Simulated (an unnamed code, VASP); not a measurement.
# Cross-check of TiS2 between VASP and the unnamed code

One calculation is typed for both programs; each brings its own data sets. How far apart do they land? The two relaxations start from unlike cells of this crystal (the structure described is the unnamed code's start), so only their ends are compared.

Main program and level: unnamed code; plane waves, with VASP 6.6.1 beside it; PBE.

**1. Set-up**

The structure is trigonal, space group P-3m1 (No. 164). Conventional cell: a = 3.352 Å, b = 3.352 Å, c = 5.637 Å, α = 90.00°, β = 90.00°, γ = 120.00°. Ti has 6 S at 2.40 Å nearest. Nearest to S lie 3 Ti at 2.40 Å. Farther neighbours and most contacts between anions are not listed.

**2. The unnamed code: relaxation of cell and atoms, PBE**

The unnamed code runs on its default PAW (the set named soft_2) files.

The relaxed volume is the usual yardstick between codes: in a stiff, nearly cubic crystal its relative difference is about their pressure difference at one cell divided by the bulk modulus.

Input file input.yaml:

```yaml
crystal:
  lattice:
    - [3.3515940971, 0.0, 0.0]
    - [-1.6757970485, 2.9025656313, 0.0]
    - [0.0, 0.0, 5.6367198041]
  atoms:
    - { symbol: Ti, position: [0.0, 0.0, 0.0] }
    - { symbol: S, position: [0.3333333333, 0.6666666667, 0.2526529796] }
    - { symbol: S, position: [0.6666666667, 0.3333333333, 0.7473470204] }
kpoints:
  mp_grid: { grid: [15, 15, 8] }
hamiltonian:
  xc: pbe
scf:
  occupations: { method: methfessel_paxton, width: 0.2 }
output:
  forces: true
  stress: true
  eigenvalues: true
relax:
  adjacent_minimum: "off"
  f_tol: 0.001
  max_steps: 60
  cell: { stress_tol: 0.01 }
```

Launch:

```bash
$ dft run input.yaml --threads 4 --pin off --max-ram 16384MiB --backend cpu --events-out ev --progress --plain --runs-dir out
```

Numbers of over 12 decimals in the logs are rounded to 6 here.

The program printed:

```text
Engine: dft, aarch64-unknown-linux-gnu
Pseudopotentials: kind: paw
Pseudopotential: Ti, paw, valence charge 12, recommended cutoff 420 eV (normal), Ti.paw
Pseudopotential: S, paw, valence charge 6, recommended cutoff 420 eV (normal), S.paw
Functional definition: PBE
  parameter kappa = 0.804
  parameter beta = 0.066725
  exchange = pbe_x(kappa = kappa, mu = beta*pi^2/3)
  correlation = pbe_c(beta = beta)
Crystal: 3 atoms, lattice volume = 54.835 Å³
Basis set: ecut = 420 eV, 1099 PW (Γ), exchange–correlation on 48×48×80 points (8 copies of the dense FFT grid, shifted against one another)
Bands: 16, of which v1, the nominal top of the filled ones, is band 12 counted from 1 (11 counted from 0)
Symmetry: 12 space group operations
Space group: P-3m1 (ITA 164), of the structure as read, at distance tolerance 3.8e-5 Å
k-points: 192 of 1800
Non-local potential: Ti, projectors of the file, l = 0: 3, l = 1: 2, l = 2: 3, l = 3: 1
Non-local potential: S, projectors of the file, l = 0: 2, l = 1: 2, l = 2: 2
PAW form: soft (Blöchl's): semilocal exchange-correlation on the pseudo side does not see the compensation charge
PAW one-centre angular grid: Ti, 590 points (default); XC on 64 Gauss nodes
PAW one-centre angular grid: S, 110 points (default); XC on 64 Gauss nodes
Initial density: superposition of atomic densities (neutral atoms: chi_scale 0, normalization atom), corrected by the library's trained network
Initial wavefunctions: pseudopotential atomic-orbital guess
Functional: x = pbe(κ = 0.804, μ = 0.219515), c = pbe(β = 0.066725)
SCF iter   1: F=—  HF=-4307.629850 eV  |F-HF|=—  |Δ(HF+E_count)|=         —  Δρ=3.71e-3  dr2=1.39e-2  ethr=1.77e-3  ⟨swp⟩=5.0  Hψ=15591  notcnv=0
preconditioner: auto → Kerker (q_TF=auto, 2.377 Å⁻¹)  [metal: Δε(μ)=0.053 eV  Ē_g=7.218 eV  σ=0.200 eV  W_gap=0.22  n_scr=10 (ndim 8)  ℏωp=20.1 eV  f_vac=0.007  D(μ)=0.38/eV (n_scr^D=0)]
SCF iter   2: F=—  HF=-4307.628210 eV  |F-HF|=—  |Δ(HF+E_count)|=   1.64e-3  S|Δr|=    0.00e0  Δρ=1.80e-3  dr2=3.54e-3  ethr=5.79e-5  ⟨swp⟩=1.0  Hψ=4614  notcnv=0
SCF iter   3: F=—  HF=-4307.628096 eV  |F-HF|=—  |Δ(HF+E_count)|=   1.14e-4  S|Δr|=    0.00e0  Δρ=2.26e-4  dr2=9.46e-5  ethr=1.47e-5  ⟨swp⟩=1.8  Hψ=3258  notcnv=0
SCF iter   4: F=—  HF=-4307.628093 eV  |F-HF|=—  |Δ(HF+E_count)|=   2.92e-6  S|Δr|=    0.00e0  Δρ=8.10e-5  dr2=5.71e-6  ethr=3.94e-7  ⟨swp⟩=2.3  Hψ=4096  notcnv=0
SCF iter   5: F=—  HF=-4307.628094 eV  |F-HF|=—  |Δ(HF+E_count)|=   6.92e-7  S|Δr|=    0.00e0  Δρ=2.26e-5  dr2=7.29e-7  ethr=2.38e-8  ⟨swp⟩=2.0  Hψ=4184  notcnv=0
SCF iter   6: F=-4307.628094 eV  HF=-4307.628094 eV  |F-HF|=1.37e-8  |Δ(HF+E_count)|=   2.51e-7  S|Δr|=    0.00e0  Δρ=5.80e-6  dr2=3.60e-8  ethr=4.17e-10  ⟨swp⟩=5.8  Hψ=12270  notcnv=0
SCF 1 converged in 6 iterations: F = -4307.628094 eV  dr2 = 3.60e-8
  greatest PAW one-centre occupation: 0.999 electrons in one spin orbital (limit 2), on the Ti atom at site 0 (counted from 0), in its partial waves of l = 0
relax step   1: F+E_penalty+E_count = -4307.62809405 eV  Δ(F+E_penalty+E_count) = +0.000e0 eV  max|allowed force component| = 1.397e-1 eV/Å  Δτ_max = 0.0000 Å  P = +4.299 GPa  Ω = 54.835 Å³  (6 SCF iters, dr2 threshold 1.00e-7 eV, accepted)
[...]
relax step  12: F+E_penalty+E_count = -4307.70039084 eV  Δ(F+E_penalty+E_count) = +1.001e-5 eV  max|allowed force component| = 2.081e-3 eV/Å  Δτ_max = 0.0087 Å  P = +0.009 GPa  Ω = 66.243 Å³  energy of the carried Pulay correction = -2.280e-4 eV  (8 SCF iters, dr2 threshold 1.95e-9 eV, accepted)
[...]
relax step  13: F+E_penalty+E_count = -4307.70039166 eV  Δ(F+E_penalty+E_count) = -8.223e-7 eV  max|allowed force component| = 1.018e-5 eV/Å  Δτ_max = 0.0002 Å  P = +0.001 GPa  Ω = 66.239 Å³  energy of the carried Pulay correction = -2.275e-4 eV  (6 SCF iters, dr2 threshold 5.00e-10 eV, accepted)
[...]
relax step  14: F+E_penalty+E_count = -4307.70064035 eV  Δ(F+E_penalty+E_count) = -2.487e-4 eV  max|allowed force component| = 3.766e-5 eV/Å  Δτ_max = 0.0000 Å  P = -0.001 GPa  Ω = 66.239 Å³  stress off target by 9.68e-3 GPa  SCF on the basis re-selected at this cell (its energy is not comparable with the rows above)  (8 SCF iters)
basis re-selected at this cell: Δ(F+E_penalty+E_count) = -2.487e-4 eV, ΔP = -0.001 GPa vs the last step (what re-selecting the basis moved, of the pressure what is left beyond the Pulay correction that the steps carried, after the strain that the cell walked since its last selection, with what the two solves' SCF thresholds leave and, on support functions, any second-order correction that the steps lacked; it is no m [...]
SCF converged after 8 iterations
Stability not checked: this state was not tested for a lower state beside it, because cold or Methfessel-Paxton smearing, or corrected tetrahedra, fill the levels in a way that the test cannot read (fill_not_monotonic; see scf.lower_state_search)
Free energy (F): -4307.700640 eV
Harris-Foulkes:  -4307.700640 eV  (|F-HF|=1.82e-12)
Internal energy: -4307.703542 eV  (E = F + TS)
E sigma→0 (E₀):  -4307.701366 eV
Entropy (-TS):   0.002902 eV (0.967 meV/atom)
Fermi energy:    5.994030 eV
Step filling:    the computed levels leave a gap of 0.0024 eV = 0.0 smearing widths at the electron count; against every level under it full and every level over it empty, smearing changes F+E_penalty+E_count by +0.533 meV and its σ→0 estimate by -0.193 meV
--- Per-component energies (eV) ---
  E_band       = -258.329171
  E_kinetic    = 484.638862
  E_local      = -2032.942287  (includes V_loc(G=0)·N_el)
  E_nonlocal   = 62.589106
  E_hartree    = 851.569217
  E_xc         = -292.168705
  E_vxc        = -297.382256  (∫ρ·V_xc dr)
  E_paw        = -2246.708024  (= ΣΔE_a)
  E_vpaw       = -178.371202  (= ΣTr[D̂ρ^β])
  E_aug_tail   = 0.000130  (compensation charges beyond the density's cutoff)
  E_ewald      = -1134.681842
  E_smearing   = 0.002902  (= −TS)
  E_closure    = -0.000000  (closes the sum)
  Σ components = -4307.700640   (vs F -4307.700640, Δ=0.00e0)
--- Forces (eV/Å), atoms counted from 1 ---
  atom   1  Ti     0.00000000    -0.00000000     0.00000000
  atom   2  S     -0.00000000     0.00000000    -0.00003766
  atom   3  S      0.00000000    -0.00000000     0.00003766
  max |Σ_I F_I| component: 1.85e-17 eV/Å
--- Stress (GPa, compression-positive) ---
       -0.005741      -0.000000       0.000000
        0.000000      -0.005741      -0.000000
        0.000000      -0.000000       0.009684
  P = ⅓ Tr σ = -0.0006 GPa (-0.006 kbar)
--- Band table (eV; the first three rows and the last of 192) ---
  k-point 0: bands = [... 8 lower, 3.2098, 5.1387, 6.0027, 6.0027, 6.4280, 6.4280, 6.9180, 9.5657]
  k-point 1: bands = [... 8 lower, 3.2106, 4.9749, 5.9990, 5.9990, 6.4277, 6.4277, 6.9940, 9.5733]
  k-point 2: bands = [... 8 lower, 3.2126, 4.6085, 5.9900, 5.9900, 6.4268, 6.4268, 7.1353, 9.5916]
  k-point 191: bands = [... 8 lower, 2.0138, 3.2779, 3.6455, 3.6455, 7.0988, 7.5252, 7.5252, 9.3227]
--- Relaxed structure (12 steps of the walk, 12 accepted, 2 SCFs on fresh bases) ---
  F+E_penalty+E_count = -4307.70064035 eV   max|allowed force component| = 3.766e-5 eV/Å   (the final SCF, on the basis selected at the relaxed cell)
  cell:  # Å, volume = 66.2390 Å³
    - [3.415755, -2.942013871700107e-11, -3.913228510858326e-17]
    - [-1.707878, 2.958131, 1.9566142554291633e-17]
    - [-6.581278044399036e-17, 0, 6.555554]
  atoms:
    - { symbol: Ti, position: [0, 0, 0] }
    - { symbol: S, position: [0.333333, 0.666667, 0.216386] }
    - { symbol: S, position: [0.666667, 0.333333, 0.783614] }
```

Elapsed: 30 s, on 4 threads of Arm Neoverse V2, shared host; peak memory 0.46 GiB.

**3. VASP: relaxation of cell and atoms, PBE**

Its own start cell and the same functional, mesh and smearing now go to VASP, with its own data sets.

Lines of VASP's logs that name or quote its potential files are left out.

Input file INCAR:

```
SYSTEM = TiS2
PREC = Accurate
ENCUT = 500
EDIFF = 1E-07
NELM = 120
ISMEAR = 1
SIGMA = 0.2
LREAL = .FALSE.
ALGO = Normal
GGA = PE
NBANDS = 18
LASPH = .TRUE.
LORBIT = 11
LWAVE = .FALSE.
LCHARG = .FALSE.
ISIF = 3
IBRION = 2
NSW = 80
EDIFFG = -0.005
GGA_COMPAT = .FALSE.
NELMIN = 4
KPAR = 2
```

Input file POSCAR:

```
TiS2
1.0
    3.4130616004      0.0000000000      0.0000000000
   -1.7065308002      2.9557985272      0.0000000000
    0.0000000000      0.0000000000      6.2687628505
Ti S
1 2
Direct
    0.0000000000      0.0000000000      0.0000000000
    0.3333333333      0.6666666667      0.2264718220
    0.6666666667      0.3333333333      0.7735281780
```

Input file KPOINTS:

```
Automatic mesh
0
Gamma
15 15 8
0 0 0
```

PAW data sets: Ti_sv and S (PBE family, release 64).

Launch:

```bash
$ mpirun -np 2 vasp_std
```

The program printed:

```text
[banner, memory and clock lines left out]
running    2 mpi-ranks, on    1 nodes
 distrk:  each k-point on    1 cores,    2 groups
 distr:  one band on    1 cores,    1 groups

 POSCAR found type information on POSCAR TiS
 POSCAR found :  2 types and       3 ions
 LDA part: xc-table for (Slater+PW92), standard interpolation
 POSCAR, INCAR and KPOINTS ok, starting setup
 FFT: planning ... GRIDC
 FFT: planning ... GRID_SOFT
 FFT: planning ... GRID
 WAVECAR not read
 entering main loop
       N       E                     dE             d eps       ncg     rms          rms(c)
DAV:   1     0.206566411793E+03    0.20657E+03   -0.11433E+04  6914   0.128E+03
DAV:   2    -0.200049953596E+01   -0.20857E+03   -0.20288E+03  7412   0.338E+02
DAV:   3    -0.230210435291E+02   -0.21021E+02   -0.20486E+02 10184   0.102E+02
DAV:   4    -0.238160219737E+02   -0.79498E+00   -0.79324E+00  9118   0.188E+01
DAV:   5    -0.238447720210E+02   -0.28750E-01   -0.28743E-01 10368   0.328E+00    0.144E+01
DAV:   6    -0.210006426817E+02    0.28441E+01   -0.29963E+01  8432   0.468E+01    0.110E+01
DAV:   7    -0.202542249089E+02    0.74642E+00   -0.16374E+01  8066   0.305E+01    0.604E+00
DAV:   8    -0.200380703628E+02    0.21615E+00   -0.33388E+00  7486   0.152E+01    0.292E+00
DAV:   9    -0.199647009016E+02    0.73369E-01   -0.45014E-01  7848   0.535E+00    0.785E-01
DAV:  10    -0.199626399952E+02    0.20609E-02   -0.33428E-02  8528   0.149E+00    0.439E-01
DAV:  11    -0.199663433647E+02   -0.37034E-02   -0.23562E-02  9520   0.116E+00    0.496E-01
DAV:  12    -0.199627836052E+02    0.35598E-02   -0.16027E-02  9242   0.938E-01    0.100E-01
DAV:  13    -0.199629453456E+02   -0.16174E-03   -0.45317E-04  7656   0.170E-01    0.884E-02
DAV:  14    -0.199628222703E+02    0.12308E-03   -0.53763E-04 10276   0.173E-01    0.198E-02
DAV:  15    -0.199628238152E+02   -0.15449E-05   -0.17017E-05  7598   0.292E-02    0.165E-02
DAV:  16    -0.199628235053E+02    0.30993E-06   -0.55365E-06  7846   0.137E-02    0.482E-03
DAV:  17    -0.199628234500E+02    0.55366E-07   -0.86251E-07  9710   0.497E-03
   1 F= -.19962823E+02 E0= -.19963760E+02  d E =-.199628E+02
[... from here on, the cycles between the ionic steps are left out ...]
   2 F= -.19962849E+02 E0= -.19963788E+02  d E =-.258749E-04
   3 F= -.19962849E+02 E0= -.19963788E+02  d E =-.259643E-04
   6 F= -.19963020E+02 E0= -.19963955E+02  d E =-.170194E-03
   7 F= -.19963140E+02 E0= -.19964072E+02  d E =-.290314E-03
   8 F= -.19963089E+02 E0= -.19964018E+02  d E =-.239700E-03
   9 F= -.19963141E+02 E0= -.19964071E+02  d E =-.291239E-03
  10 F= -.19963179E+02 E0= -.19964110E+02  d E =-.386419E-04
  11 F= -.19963272E+02 E0= -.19964203E+02  d E =-.131300E-03
  12 F= -.19963345E+02 E0= -.19964277E+02  d E =-.204530E-03
  13 F= -.19963443E+02 E0= -.19964379E+02  d E =-.975621E-04
 trial-energy change:   -0.000098  1 .order   -0.000101   -0.000117   -0.000085
 step:   1.1014(harm=  1.1014)  dis= 0.00819  next Energy=   -19.963559 (dE=-0.214E-03)
 bond charge predicted
       N       E                     dE             d eps       ncg     rms          rms(c)
DAV:   1    -0.199726141077E+02   -0.91713E-02   -0.26351E-01  9308   0.512E+00    0.854E-01
DAV:   2    -0.199724559308E+02    0.15818E-03   -0.14966E-01  7738   0.333E+00    0.666E-01
DAV:   3    -0.199638728526E+02    0.85831E-02   -0.50837E-02  8168   0.170E+00    0.168E-01
DAV:   4    -0.199634365259E+02    0.43633E-03   -0.36077E-03  7868   0.479E-01    0.820E-02
DAV:   5    -0.199634991033E+02   -0.62577E-04   -0.25881E-04  8988   0.105E-01    0.489E-02
DAV:   6    -0.199635354085E+02   -0.36305E-04   -0.81039E-05 11548   0.412E-02    0.288E-02
DAV:   7    -0.199635530731E+02   -0.17665E-04   -0.38694E-05  9348   0.399E-02    0.129E-02
DAV:   8    -0.199635534718E+02   -0.39866E-06   -0.11975E-05  9152   0.180E-02    0.529E-03
DAV:   9    -0.199635532420E+02    0.22974E-06   -0.12089E-06  7570   0.888E-03    0.185E-03
DAV:  10    -0.199635533783E+02   -0.13622E-06   -0.72615E-08  4534   0.224E-03    0.668E-04
DAV:  11    -0.199635533935E+02   -0.15270E-07   -0.74544E-09  4206   0.808E-04
  14 F= -.19963553E+02 E0= -.19964502E+02  d E =-.208210E-03
 curvature:  -5.12 expect dE=-0.594E-05 dE for cont linesearch -0.816E-07
 trial: gam= 0.00000 g(F)=  0.657E-07 g(S)=  0.109E-05 ort = 0.758E-05 (trialstep = 0.462E+00)
 search vector abs. value=  0.116E-05
 reached required accuracy - stopping structural energy minimisation
```

Hardware: 2 MPI ranks of Intel Xeon 6975P-C (Granite Rapids), shared host.

OUTCAR, selected parts (step 3):

```text
ion  position               nearest neighbor table
   1  0.000  0.000  0.000-   2 2.43   3 2.43   3 2.43   2 2.43   3 2.43   2 2.43
   2  0.333  0.667  0.226-   1 2.43   1 2.43   1 2.43
   3  0.667  0.333  0.774-   1 2.43   1 2.43   1 2.43

  LATTYP: Found a hexagonal cell.
 ALAT       =     3.4130616004
 C/A-ratio  =     1.8366978345

 Subroutine GETGRP returns: Found 12 space group operations
 (whereof 12 operations were pure point group operations)

The static configuration has the point symmetry D_3d.

 Found    192 irreducible k-points:

   k-points           NKPTS =    192   k-points in BZ     NKDIM =    192   number of bands    NBANDS=     18

   dimension x,y,z NGX =    28 NGY =   28 NGZ =   48
   dimension x,y,z NGXF=    56 NGYF=   56 NGZF=   96

   ENCUT  =  500.0 eV  36.75 Ry    6.06 a.u.   6.22  6.22 11.43*2*pi/ulx,y,z

   NELECT =      24.0000    total number of electrons

 k-points in reciprocal lattice and weights: Automatic mesh
   0.00000000  0.00000000  0.00000000       0.001
   0.06666667 -0.00000000  0.00000000       0.003
   0.13333333  0.00000000  0.00000000       0.003
   0.20000000 -0.00000000  0.00000000       0.003
   0.26666667  0.00000000  0.00000000       0.003
   0.33333333 -0.00000000  0.00000000       0.003
   0.40000000  0.00000000  0.00000000       0.003
   0.46666667 -0.00000000  0.00000000       0.003
   0.06666667  0.06666667  0.00000000       0.003
[...]
0.33333333  0.26666667  0.50000000       0.007
   0.33333333  0.33333333  0.50000000       0.001

 average (electrostatic) potential at core
       1 -77.6842       2 -86.9668       3 -86.9668

 E-fermi :   4.1570

 k-point     1 :       0.0000    0.0000    0.0000
  band No.  band energies     occupation
    ...
      8       1.3910      2.00000
      9       1.3910      2.00000
     10       3.3980      2.00000
     11       4.1833      0.77997
     12       4.1833      0.77997
     13       4.6022     -0.00721
     14       4.6022     -0.00721
     15       5.0696     -0.00000
     16       7.7220     -0.00000
     17       7.7220     -0.00000
    ...

 k-point     2 :       0.0667   -0.0000    0.0000
  band No.  band energies     occupation
    ...
      8       1.2576      2.00000
      9       1.4099      2.00000
     10       3.4809      2.00002
     11       3.6831      2.00407
     12       3.8874      2.06696
     13       4.7476     -0.00024
     14       4.8862     -0.00000
     15       5.1762     -0.00000
     16       7.5485     -0.00000
     17       7.6816     -0.00000
    ...

 k-point     3 :       0.1333    0.0000    0.0000
  band No.  band energies     occupation
    ...
      8       0.9537      2.00000
      9       1.4591      2.00000
     10       2.8297      2.00000
     11       3.4829      2.00002
     12       3.5929      2.00049
     13       4.7365     -0.00033
     14       5.2466     -0.00000
     15       5.4053     -0.00000
     16       7.2586     -0.00000
     17       7.5975     -0.00000
    ...

  Total       -0.0054236     -0.0054236      0.0030316     -0.0000000      0.0000000      0.0000000
  in kB       -0.1342098     -0.1342098      0.0750192     -0.0000000      0.0000000      0.0000000
  external PRESSURE =      -0.0644668 kB  Pullay stress =       0.0000000 kB

  energy-cutoff  :      500.00
  volume of cell :       64.75
      direct lattice vectors                 reciprocal lattice vectors
     3.413553394  0.000000000 -0.000000000     0.292949863  0.169134655  0.000000000
    -1.706776697  2.956224433 -0.000000000    -0.000000000  0.338269310  0.000000000
     0.000000000 -0.000000000  6.416100819    -0.000000000  0.000000000  0.155857900

 POSITION                                       TOTAL-FORCE (eV/Angst)
 -----------------------------------------------------------------------------------
     -1.70678      2.95622      6.41610        -0.000000     -0.000000      0.000000
     -0.00000      1.97082      1.41979         0.000000      0.000000     -0.000825
      1.70678      0.98541      4.99631        -0.000000     -0.000000      0.000825
 -----------------------------------------------------------------------------------
    total drift:                               -0.000000      0.000000      0.000000

  FREE ENERGIE OF THE ION-ELECTRON SYSTEM (eV)
  ---------------------------------------------------
  free  energy   TOTEN  =       -19.9635533935 eV

  energy  without entropy=      -19.9663989590  energy(sigma->0) =      -19.96450192

 reached required accuracy - stopping structural energy minimisation

 total charge
# of ion       s       p       d       tot
------------------------------------------
    1        2.189   6.191   1.787  10.167
    2        1.355   2.376   0.000   3.731
    3        1.355   2.376   0.000   3.731
--------------------------------------------------
tot          4.898  10.944   1.787  17.629

[... 3 further parts left out ...]
```

This run has no spin polarisation, so a moment on Ti, if there is one, isn't seen. The run keeps the 12 symmetry operations of its start, so it cannot find a distortion of lower symmetry.

**4. Comparison**

Known differences besides the potentials themselves: the cutoff is 420 eV in the unnamed code and 500 eV in VASP; the unnamed code adds a Pulay correction to the stress that steers its cell, VASP none. Total energies have different zeros and are not compared.

Compared:

```
                                         quantity  unnamed  VASP  difference
                                      volume (Å³)   66.24  64.75     +2.31 %
edge a after relaxation, in the typed setting (Å)   3.416  3.414     +0.06 %
edge c after relaxation, in the typed setting (Å)   6.556  6.416     +2.17 %
```

**5. Results**

* difference in volume (relaxation of cell and atoms, PBE): 2.3 %

**Reading.** The difference in volume is 2.3 % (relaxation of cell and atoms, PBE), beyond the 1.2 % picked in this series as the mark of a large difference, as far as the stopping tolerances let one tell. What causes the difference of the relaxation of cell and atoms, PBE pair stays open here. How closely two codes agree says nothing of how well the functional describes the real material.

[Lines on the potential files, build, host, timing and source positions are cut from VASP's logs without a mark.]

[Logs are printed without paths, hosts, clocks, repeated set-up lines and the standing remarks that a program may print on its own settings, such as how far it seeks lower states.]

[Hosts, paths, dates, database ids (printed as entryN), source tags and the programs' standing remarks are cut or masked in the printed files.]

[VASP runs that did not converge can be left out without a line of their own.]
